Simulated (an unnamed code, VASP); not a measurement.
# AlP: VASP beside the unnamed code, part 2 of 2

Aim: how closely do two programs agree when they are given the same cell, functional and k mesh?

VASP 6.6.1 and the unnamed code.

So far: The structure; the unnamed code: zone-centre phonons, PBEsol with D3(BJ); VASP: zone-centre phonons, PBEsol with D3(BJ).

### 3. VASP: zone-centre phonons, PBEsol with D3(BJ) (continued)

Level of this step: PBEsol with D3(BJ); plane waves and PAW (P, Al) (VASP).

Numbers of over 12 decimals in the logs are rounded to 6 here.

From OUTCAR (step 3):

```text
ion  position               nearest neighbor table
   1  0.250  0.250  0.250-   2 2.35   2 2.35   2 2.35   2 2.35
   2  0.000  0.000  0.000-   1 2.35   1 2.35   1 2.35   1 2.35

  LATTYP: Found a face centered cubic cell.
 ALAT       =     5.4280867678

 Subroutine GETGRP returns: Found 24 space group operations
 (whereof 24 operations were pure point group operations)

The static configuration has the point symmetry T_d .

 Found     47 irreducible k-points:

   k-points           NKPTS =     47   k-points in BZ     NKDIM =     47   number of bands    NBANDS=     10

   dimension x,y,z NGX =    28 NGY =   28 NGZ =   28
   dimension x,y,z NGXF=    56 NGYF=   56 NGZF=   56

   ENCUT  =  450.0 eV  33.07 Ry    5.75 a.u.   6.64  6.64  6.64*2*pi/ulx,y,z

   NELECT =       8.0000    total number of electrons

 k-points in reciprocal lattice and weights: Automatic mesh
   0.00000000  0.00000000  0.00000000       0.001
   0.10000000  0.00000000  0.00000000       0.008
   0.20000000  0.00000000  0.00000000       0.008
   0.30000000  0.00000000  0.00000000       0.008
   0.40000000  0.00000000  0.00000000       0.008
   0.50000000  0.00000000  0.00000000       0.004
   0.10000000  0.10000000  0.00000000       0.006
   0.20000000  0.10000000  0.00000000       0.024
   0.30000000  0.10000000  0.00000000       0.024
[...]
-0.30000000  0.40000000  0.20000000       0.024
  -0.30000000  0.50000000  0.20000000       0.012

 Edisp (eV)   -0.54629

 average (electrostatic) potential at core
       1 -82.3434       2 -74.5717

 E-fermi :   4.8584

 k-point     1 :       0.0000    0.0000    0.0000
  band No.  band energies     occupation
      1      -6.9329      2.00000
      2       4.6555      2.00000
      3       4.6975      2.00000
      4       4.7383      2.00000
      5       8.0490      0.00000
      6       9.2200      0.00000
      7       9.2339      0.00000
      8       9.2492      0.00000
      9      13.5203      0.00000
    ...

 k-point     2 :       0.1000    0.0000    0.0000
  band No.  band energies     occupation
      1      -6.8192      2.00000
      2       3.8454      2.00000
      3       4.5553      2.00000
      4       4.6108      2.00000
      5       8.4254      0.00000
      6       9.4195      0.00000
      7       9.4465      0.00000
      8       9.5240      0.00000
      9      13.1399      0.00000
    ...

 k-point     3 :       0.2000    0.0000    0.0000
  band No.  band energies     occupation
      1      -6.4903      2.00000
      2       2.2689      2.00000
      3       4.3284      2.00000
      4       4.3828      2.00000
      5       8.2024      0.00000
      6       9.7408      0.00000
      7       9.7848      0.00000
      8      10.9028      0.00000
      9      12.8185      0.00000
    ...

 Edisp (eV)   -0.54629

  Total       0.00060     0.00400     0.00400     0.00000    -0.14127     0.00000
  in kB       0.02414     0.16030     0.16030     0.00000    -5.66100     0.00000
  external pressure =        0.11 kB  Pullay stress =        0.00 kB

  energy-cutoff  :      450.00
  volume of cell :       39.98
      direct lattice vectors                 reciprocal lattice vectors
     0.000000000  2.714043384  2.714043384    -0.184226974  0.184226974  0.184226974
     2.714043384  0.000000000  2.714043384     0.184226974 -0.184226974  0.184226974
     2.714043384  2.714043384  0.000000000     0.184226974  0.184226974 -0.184226974

 POSITION                                       TOTAL-FORCE (eV/Angst)
 -----------------------------------------------------------------------------------
      1.35702      1.35702      1.35702        -0.158523     -0.000000     -0.000000
     -0.01500      0.00000      0.00000         0.158523      0.000000      0.000000
 -----------------------------------------------------------------------------------
    total drift:                                0.000012     -0.000000     -0.000000

  FREE ENERGIE OF THE ION-ELECTRON SYSTEM (eV)
  ---------------------------------------------------
  free  energy   TOTEN  =       -11.5346219009 eV

  energy  without entropy=      -11.5346219009  energy(sigma->0) =      -11.53462190

 Eigenvectors and eigenvalues of the dynamical matrix
 ----------------------------------------------------

   1 f  =   13.383406 THz    84.090419 2PiTHz  446.422365 cm-1    55.349294 meV
             X         Y         Z           dx          dy          dz
      1.357022  1.357022  1.357022     0.682301   -0.000000   -0.000000
      0.000000  0.000000  0.000000    -0.731072    0.000000    0.000000

   2 f  =   13.383406 THz    84.090419 2PiTHz  446.422365 cm-1    55.349294 meV
             X         Y         Z           dx          dy          dz
      1.357022  1.357022  1.357022     0.000000    0.682301   -0.000000
      0.000000  0.000000  0.000000     0.000000   -0.731072    0.000000

   3 f  =   13.383406 THz    84.090419 2PiTHz  446.422365 cm-1    55.349294 meV
             X         Y         Z           dx          dy          dz
      1.357022  1.357022  1.357022    -0.000000   -0.000000   -0.682301
      0.000000  0.000000  0.000000     0.000000    0.000000    0.731072

   4 f/i=    0.000220 THz     0.001383 2PiTHz    0.007343 cm-1     0.000910 meV
             X         Y         Z           dx          dy          dz
      1.357022  1.357022  1.357022    -0.000000   -0.731072    0.000000
      0.000000  0.000000  0.000000    -0.000000   -0.682301    0.000000

   5 f/i=    0.000220 THz     0.001383 2PiTHz    0.007343 cm-1     0.000910 meV
             X         Y         Z           dx          dy          dz
      1.357022  1.357022  1.357022    -0.000000   -0.000000   -0.731072
      0.000000  0.000000  0.000000     0.000000    0.000000   -0.682301

   6 f/i=    0.000220 THz     0.001383 2PiTHz    0.007343 cm-1     0.000910 meV
             X         Y         Z           dx          dy          dz
      1.357022  1.357022  1.357022    -0.731072    0.000000   -0.000000
      0.000000  0.000000  0.000000    -0.682301    0.000000    0.000000

 ELASTIC MODULI CONTR FROM IONIC RELAXATION (kBar)
 Direction    XX          YY          ZZ          XY          YZ          ZX
 --------------------------------------------------------------------------------
 XX          -0.0000     -0.0000      0.0000      0.0000     -0.0000      0.0000
 YY          -0.0000     -0.0000     -0.0000      0.0000      0.0000      0.0000
 ZZ           0.0000     -0.0000     -0.0000     -0.0000      0.0000      0.0000
 XY           0.0000      0.0000     -0.0000   -336.1102     -0.0000      0.0000
 YZ          -0.0000      0.0000      0.0000     -0.0000   -336.1102      0.0000
 ZX           0.0000      0.0000      0.0000      0.0000      0.0000   -336.1102
 --------------------------------------------------------------------------------

 total charge
# of ion       s       p       d       tot
------------------------------------------
    1        1.008   1.596   0.000   2.604
    2        0.396   0.393   0.000   0.789
--------------------------------------------------
tot          1.404   1.989   0.000   3.393

[... 3 further parts left out ...]
```

CONTCAR:

```
AlP
   1.00000000000000
     0.0000000000000000    2.7140433839000000    2.7140433839000000
     2.7140433839000000    0.0000000000000000    2.7140433839000000
     2.7140433839000000    2.7140433839000000    0.0000000000000000
  P               Al
     1     1
Direct
     0.2500000000000000    0.2500000000000000    0.2500000000000000
     0.0027634046104387   -0.0027634046104387   -0.0027634046104387
```

The last energy, forces, stress and levels in OUTCAR belong to the last displaced cell, not to the cell of POSCAR.

### 4. Differences

Known differences besides the PAW data sets themselves: the cutoff is 420 eV in the unnamed code and 450 eV in VASP; the unnamed code makes its cores anew for this functional, VASP keeps those of its PBE data sets; VASP leaves aspherical gradient terms in its spheres out (LASPH is not set), the unnamed code keeps them; the unnamed code takes the dispersion share of the force constants at frozen C6 weights, VASP differentiates the full forces; VASP uses finite displacements, the unnamed code perturbation theory. Total energies have different zeros and are not compared.

The two programs side by side:

| quantity | unnamed code | VASP | difference |
| --- | --- | --- | --- |
| mode 4 to 6 (cm⁻¹) | 446.6 | 446.4 | +0.04 % |

### 5. What came out

```json
{
 "difference in mode 4 to 6 (zone-centre phonons, PBEsol with D3(BJ))": "0.040 %"
}
```

**Reading.** The difference in mode 4 to 6 is 0.040 % (zone-centre phonons, PBEsol with D3(BJ)), within the 3 % picked in this series as the mark of a large difference. How closely two codes agree says nothing of how well the functional describes the real material.

Wall times of the underlying runs (PBEsol+D3(BJ), AlP, 2 atoms, k-mesh 10×10×10), on shared hosts:

| program | run | cutoff | hardware | wall time |
| --- | --- | --- | --- | --- |
| VASP | finite displacements | 450 eV | 8 MPI ranks of Intel Xeon 6975P-C (Granite Rapids) | not given |
| unnamed code | DFPT phonons | 420 eV | 4 threads of Arm Neoverse V1 | 2.9 s |

[Lines on the potential files, build, host, timing and source positions are cut from VASP's logs without a mark.]

[Logs are printed without paths, hosts, clocks, repeated set-up lines and the standing remarks that a program may print on its own settings, such as how far it seeks lower states.]

[Hosts, paths, dates, database ids (printed as entryN), source tags and the programs' standing remarks are cut or masked in the printed files.]
